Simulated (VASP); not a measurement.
# YbB2Ru3 in VASP: single point with r2SCAN

Aim: the single point of YbB2Ru3 with r2SCAN.

Everything below comes from runs of VASP 6.6.1. Logs are shortened: lines on timing, memory, paths and dates and some standing lists are left out, and cuts for length are marked.

**1. The cell of the first run**

The typed cell holds 6 atoms: a = 5.525 Å, b = 5.525 Å, c = 3.042 Å, α = 90.00°, β = 90.00°, γ = 120.00°.

**2. Single point, r2SCAN**

The input, POSCAR:

```
YbB2Ru3
1.0
    5.5247183300      0.0000000000      0.0000000000
   -2.7623591600      4.7845438300      0.0000000000
    0.0000000000      0.0000000000      3.0419378700
Yb B Ru
1 2 3
Direct
    0.0000000000      0.0000000000      0.0000000000
    0.3333000000      0.6667000000      0.0000000000
    0.6666000000      0.3333000000      0.0000000000
    0.5000000000      0.0000000000      0.5000000000
    0.5000000000      0.5000000000      0.5000000000
    0.0000000000      0.5000000000      0.5000000000
```

The input, INCAR.step1:

```
PREC     = Accurate       # precision mode
ENCUT    = 520            # plane-wave cutoff, eV
ISMEAR   = -1             # smearing method
SIGMA    = 0.1            # smearing width, eV
LREAL    = F              # projectors in reciprocal space
LASPH    = T              # aspherical terms in the spheres
NELM     = 80             # most SCF steps
NBANDS   = 45             # bands
GGA      = PE             # functional
ALGO     = Normal         # electronic algorithm
EDIFF    = 1E-4           # SCF threshold, eV
LWAVE    = T              # write WAVECAR
LCHARG   = F              # write CHGCAR
```

The input, INCAR.step2:

```
PREC     = Accurate       # precision mode
ENCUT    = 520            # plane-wave cutoff, eV
EDIFF    = 1E-7           # SCF threshold, eV
ISMEAR   = -1             # smearing method
SIGMA    = 0.1            # smearing width, eV
LREAL    = F              # projectors in reciprocal space
LASPH    = T              # aspherical terms in the spheres
NELM     = 80             # most SCF steps
ALGO     = Normal         # electronic algorithm
ISIF     = 2              # what is computed and relaxed
LWAVE    = F              # write WAVECAR
LCHARG   = F              # write CHGCAR
METAGGA  = R2SCAN         # meta-GGA
LMIXTAU  = T            
NBANDS   = 45             # bands
ISTART   = 1
```

The input, KPOINTS:

```
Automatic mesh
0
Gamma
  5 5 8
```

Potentials or basis: VASP PAW PBE potentials, release 64 (Yb, B, Ru_pv).

On the command line:

```bash
> cat potpaw_PBE.64/Yb/POTCAR potpaw_PBE.64/B/POTCAR potpaw_PBE.64/Ru_pv/POTCAR > POTCAR
> cp INCAR.step1 INCAR
> mpirun -np 1 vasp_std > vasp.out
> cp INCAR.step2 INCAR
> mpirun -np 1 vasp_std > vasp.out
```

OUTCAR:

```text
PREC = Accurate
   ENCUT = 520
   EDIFF = 1E-7
   ISMEAR = -1
   LREAL = F
   LASPH = T
   NELM = 80
   ISIF = 2
   METAGGA = R2SCAN
   ISTART = 1

 ion  position               nearest neighbor table
   1  0.000  0.000  0.000-   6 3.15   6 3.15   6 3.15   6 3.15   5 3.15   5 3.15   5 3.15   5 3.15
                             4 3.15   4 3.15   4 3.15   4 3.15
   2  0.333  0.667  0.000-   4 2.20   4 2.20   6 2.20   6 2.20   5 2.20   5 2.20
   3  0.667  0.333  0.000-   4 2.20   4 2.20   5 2.20   5 2.20   6 2.20   6 2.20
   4  0.500  0.000  0.500-   3 2.20   3 2.20   2 2.20   2 2.20   5 2.76   5 2.76   6 2.76   6 2.76
                             1 3.15   1 3.15   1 3.15   1 3.15
   5  0.500  0.500  0.500-   3 2.20   3 2.20   2 2.20   2 2.20   4 2.76   4 2.76   6 2.76   6 2.76
                             1 3.15   1 3.15   1 3.15   1 3.15
   6  0.000  0.500  0.500-   2 2.20   2 2.20   3 2.20   3 2.20   4 2.76   4 2.76   5 2.76   5 2.76
                             1 3.15   1 3.15   1 3.15   1 3.15

  LATTYP: Found a hexagonal cell.
 ALAT       =     5.5247183300
 C/A-ratio  =     0.5506050604

  Lattice vectors:

 A1 = (   5.5247183300,   0.0000000000,   0.0000000000)
 A2 = (  -2.7623591600,   4.7845438300,   0.0000000000)
 A3 = (   0.0000000000,   0.0000000000,   3.0419378700)

Analysis of symmetry for initial positions (statically):
=====================================================================
 Subroutine PRICEL returns:
 Original cell was already a primitive cell.

 Routine SETGRP: Setting up the symmetry group for a
 hexagonal supercell.

 Subroutine GETGRP returns: Found  4 space group operations
 (whereof  4 operations were pure point group operations)
 out of a pool of 24 trial point group operations.

The static configuration has the point symmetry C_2v.

Analysis of symmetry for dynamics (positions and initial velocities):
=====================================================================
 Subroutine PRICEL returns:
 Original cell was already a primitive cell.

 Routine SETGRP: Setting up the symmetry group for a
 hexagonal supercell.

 Subroutine GETGRP returns: Found  4 space group operations
 (whereof  4 operations were pure point group operations)
 out of a pool of 24 trial point group operations.

The dynamic configuration has the point symmetry C_2v.

 Subroutine INISYM returns: Found  4 space group operations
 (whereof  4 operations are pure point group operations),
 and found     1 'primitive' translations

----------------------------------------------------------------------------------------

                                     Primitive cell

  volume of cell :      80.4083

  direct lattice vectors                    reciprocal lattice vectors
     5.524718330  0.000000000  0.000000000     0.181004703  0.104503170  0.000000000
    -2.762359160  4.784543830  0.000000000     0.000000000  0.209006341  0.000000000
     0.000000000  0.000000000  3.041937870     0.000000000  0.000000000  0.328737812

  length of vectors
     5.524718330  5.524716082  3.041937870     0.209006256  0.209006341  0.328737812

  position of ions in fractional coordinates (direct lattice)
     0.000000000  0.000000000  0.000000000
     0.333300000  0.666700000  0.000000000
     0.666600000  0.333300000  0.000000000
     0.500000000  0.000000000  0.500000000
     0.500000000  0.500000000  0.500000000
     0.000000000  0.500000000  0.500000000

  ion indices of the primitive-cell ions
   primitive index   ion index
                 1           1
                 2           2
                 3           3
                 4           4
                 5           5
                 6           6

----------------------------------------------------------------------------------------

 KPOINTS: Automatic mesh

Automatic generation of k-mesh.
 Grid dimensions read from file:
 generate k-points for:    5    5    8

 Generating k-lattice:

  Cartesian coordinates                     Fractional coordinates (reciprocal lattice)
     0.036200941  0.020900634  0.000000000     0.200000000  0.000000000  0.000000000
     0.000000000  0.041801268  0.000000000     0.000000000  0.200000000  0.000000000
     0.000000000  0.000000000  0.041092227     0.000000000  0.000000000  0.125000000

  Length of vectors
     0.041801251  0.041801268  0.041092227

  Shift w.r.t. Gamma in fractional coordinates (k-lattice)
     0.000000000  0.000000000  0.000000000

 Subroutine IBZKPT returns following result:
 ===========================================

 Found     45 irreducible k-points:

 Following reciprocal coordinates:
            Coordinates               Weight
  0.000000  0.000000  0.000000      1.000000
  0.200000  0.000000  0.000000      4.000000
  0.000000  0.200000  0.000000      2.000000
  0.400000  0.000000  0.000000      4.000000
  0.000000  0.400000  0.000000      2.000000
  0.200000  0.200000  0.000000      4.000000
[... 16 lines left out ...]
  0.000000  0.400000  0.250000      4.000000
  0.200000  0.200000  0.250000      8.000000
 [... further k-points ...]
   k-points           NKPTS =     45   k-points in BZ     NKDIM =     45   number of bands    NBANDS=     45
   number of dos      NEDOS =    301   number of ions     NIONS =      6
   total plane-waves  NPLWV =  42336
   dimension x,y,z NGX =    42 NGY =   42 NGZ =   24
   dimension x,y,z NGXF=    84 NGYF=   84 NGZF=   48
   ions per type =               1   2   3
   NGX,Y,Z   is equivalent  to a cutoff of  12.64, 12.64, 13.12 a.u.
   NGXF,Y,Z  is equivalent  to a cutoff of  25.28, 25.28, 26.23 a.u.
 SYSTEM =  unknown system
   PREC   = accura    normal or accurate (medium, high low for compatibility)
   ISTART =      1    job   : 0-new  1-cont  2-samecut
   ICHARG =      0    charge: 1-file 2-atom 10-const
   ISPIN  =      1    spin polarized calculation?
   LNONCOLLINEAR =      F non collinear calculations
   LSORBIT =      F    spin-orbit coupling
   LASPH  =      T    aspherical Exc in radial PAW
   ENCUT  =  520.0 eV  38.22 Ry    6.18 a.u.  10.27 10.27  5.66*2*pi/ulx,y,z
   NELM   =     80;   NELMIN=  2; NELMDL=  0     # of ELM steps
   EDIFF  = 0.1E-06   stopping-criterion for ELM
   LREAL  =      F    real-space projection
   EDIFFG = 0.1E-05   stopping-criterion for IOM
   NSW    =      0    number of steps for IOM
   IBRION =     -1    ionic relax: 0-MD 1-quasi-New 2-CG
   NFREE  =      0    steps in history (QN), initial steepest desc. (CG)
   ISIF   =      2    stress and relaxation
   ISYM   =      2    0-nonsym 1-usesym 2-fastsym
   POTIM  = 0.5000    time-step for ionic-motion
   TEBEG  =    0.0;   TEEND  =   0.0 temperature during run
   PSTRESS=    0.0 pullay stress
   NELECT =      72.0000    total number of electrons
   NUPDOWN=      -1.0000    fix difference up-down
   EMIN   =  10.00;   EMAX   =-10.00  energy-range for DOS
   EFERMI =   0.00;   METHOD = LEGACY
   ISMEAR =    -1;   SIGMA  =   0.10  broadening in eV -4-tet -1-fermi 0-gaus
   EFERMI_NEDOS =   21; number of points for ismear=-14 and -15
   IALGO  =     38    algorithm
   IMIX   =      4    mixing-type and parameters
     AMIX     =   0.40;   BMIX     =  1.00
     AMIX_MAG =   1.60;   BMIX_MAG =  1.00
  volume/ion in A,a.u.               =      13.40        90.44
  Fermi-wavevector in a.u.,A,eV,Ry     =   1.577921  2.981839 33.876268  2.489835
  Thomas-Fermi vector in A             =   2.678530
   LORBIT       =      0    0 simple, 1 ext, 2 COOP (PROOUT), +10 PAW based schemes
   METAGGA = R2SCAN    functional components
   LHFCALC =     F    Hartree Fock is set to
   AEXX    =    0.0000 exact exchange contribution
   IVDW    =     0    specifies the selected vdW correction
   LEPSILON=     F    determine dielectric tensor
   LRPA    =     F    only Hartree local field effects (RPA)
 non-spin polarized calculation
  energy-cutoff  :      520.00
  volume of cell :       80.41
 maximum number of plane-waves:      2195
 NGX is ok and might be reduce to    42
   NGX = 21   NGY = 21   NGZ = 11

 number of electron      72.0000024 magnetization

 Free energy of the ion-electron system (eV)
  ---------------------------------------------------
  ext. energy  EPLUGINS =         0.00000000
  ---------------------------------------------------
  free energy    TOTEN  =      -129.07122376 eV

  energy without entropy =     -128.80579501  energy(sigma->0) =     -128.93850939

 E-fermi :   7.8828     XC(G=0): -13.8503

 val. band max:        7.8497500399   @ k =   0.2000   0.2000   0.3750
 cond. band min:       7.8911559768   @ k =   0.4000   0.2000   0.3750
 fundamental gap:      0.0414059368
 Fermi energy:         7.8828037037

 k-point     1 :       0.0000    0.0000    0.0000
  band No.  band energies     occupation
      1     -45.0363      2.00000
      2     -36.3866      2.00000
      3     -35.9054      2.00000
      4     -35.9053      2.00000
      5     -35.7796      2.00000
      6     -35.6993      2.00000
[... 37 lines left out ...]
     44      14.3687      0.00000
     45      14.3698      0.00000

 k-point     2 :       0.2000    0.0000    0.0000
  band No.  band energies     occupation
      1     -45.0365      2.00000
      2     -36.3408      2.00000
      3     -35.9275      2.00000
      4     -35.8851      2.00000
      5     -35.7729      2.00000
      6     -35.7059      2.00000
[... 37 lines left out ...]
     44      13.7695      0.00000
     45      14.0816      0.00000

 k-point     3 :       0.0000    0.2000    0.0000
  band No.  band energies     occupation
      1     -45.0365      2.00000
      2     -36.3408      2.00000
      3     -35.9276      2.00000
      4     -35.8851      2.00000
      5     -35.7729      2.00000
      6     -35.7061      2.00000
[... 37 lines left out ...]
     44      13.7686      0.00000
     45      14.0823      0.00000

 k-point     4 :       0.4000    0.0000    0.0000
  band No.  band energies     occupation
      1     -45.0368      2.00000
      2     -36.2396      2.00000
      3     -35.9919      2.00000
      4     -35.8475      2.00000
      5     -35.7573      2.00000
      6     -35.7216      2.00000
[... 901 lines left out ...]
     44      13.3802      0.00000
     45      13.7425      0.00000

 k-point    23 :       0.0000    0.4000    0.2500
  band No.  band energies     occupation
      1     -45.0020      2.00000
      2     -36.2268      2.00000
      3     -35.9807      2.00000
      4     -35.8562      2.00000
      5     -35.8366      2.00000
      6     -35.8175      2.00000
[... 37 lines left out ...]
     44      13.3801      0.00000
     45      13.7422      0.00000

 k-point    24 :       0.2000    0.2000    0.2500
  band No.  band energies     occupation
      1     -45.0019      2.00000
      2     -36.2491      2.00000
      3     -35.9702      2.00000
      4     -35.8604      2.00000
      5     -35.8398      2.00000
      6     -35.8132      2.00000
[... 37 lines left out ...]
     44      13.8042      0.00000
     45      13.9178      0.00000

 [... further k-points ...]
[... 5 lines left out ...]
  --------------------------------------------------------------------------------------
  -------------------------------------------------------------------------------------
  Total       -2.8112111     -2.8050811     -4.3273143     -0.0000000      0.0000000      0.0000000
  in kB      -56.0148309    -55.8926874    -86.2239674     -0.0000001      0.0000000      0.0000000
  external PRESSURE =     -66.0438285 kB  Pullay stress =       0.0000000 kB

 VOLUME and BASIS-vectors are now :
 -----------------------------------------------------------------------------
  energy-cutoff  :      520.00
  volume of cell :       80.41
      direct lattice vectors                 reciprocal lattice vectors
     5.524718330  0.000000000  0.000000000     0.181004703  0.104503170  0.000000000
    -2.762359160  4.784543830  0.000000000     0.000000000  0.209006341  0.000000000
     0.000000000  0.000000000  3.041937870     0.000000000  0.000000000  0.328737812

 POSITION                                       TOTAL-FORCE (eV/Angst)
 -----------------------------------------------------------------------------------
      0.00000      0.00000      0.00000         0.000051      0.000000      0.000000
     -0.00028      3.18986      0.00000         0.001015     -0.001533      0.000000
      2.76208      1.59469      0.00000         0.001015      0.001533      0.000000
      2.76236      0.00000      1.52097         0.000442      0.000000      0.000000
      1.38118      2.39227      1.52097        -0.001261      0.000985      0.000000
     -1.38118      2.39227      1.52097        -0.001261     -0.000985      0.000000
 -----------------------------------------------------------------------------------
    total drift:                                0.000002     -0.000000      0.000000

  FREE ENERGIE OF THE ION-ELECTRON SYSTEM (eV)
  ---------------------------------------------------
  free  energy   TOTEN  =      -129.0712237608 eV

  energy  without entropy=     -128.8057950131  energy(sigma->0) =     -128.93850939
```

It took 20 min on 1 thread of AMD EPYC 7R13 (Zen 3), shared host; peak memory 0.3 GiB.

What came out:

| Item | Value |
| --- | --- |
| Free energy | -129.0712 eV |
| Pressure | -6.6 GPa |
| Band gap on the k mesh | zero (bands 36 and 37 overlap by 0.82 eV) |

Levels at points of the mesh, in eV from the Fermi level:
```
           k point  band 34  band 35  band 36  band 37  band 38  band 39
(0.00, 0.00, 0.00)    -0.49    -0.39     0.15     0.15     0.46     2.09
(0.00, 0.00, 0.50)    -0.15     0.13     0.13     0.77     0.77     1.44
```

Caveat: the cell stands under tension; the PAW data sets were made with another functional, which shifts forces and pressure a little; spin-orbit coupling is left out, which moves the levels of the heavy elements.

The gap in the log of VASP goes by the Fermi energy; the results here count the filled bands.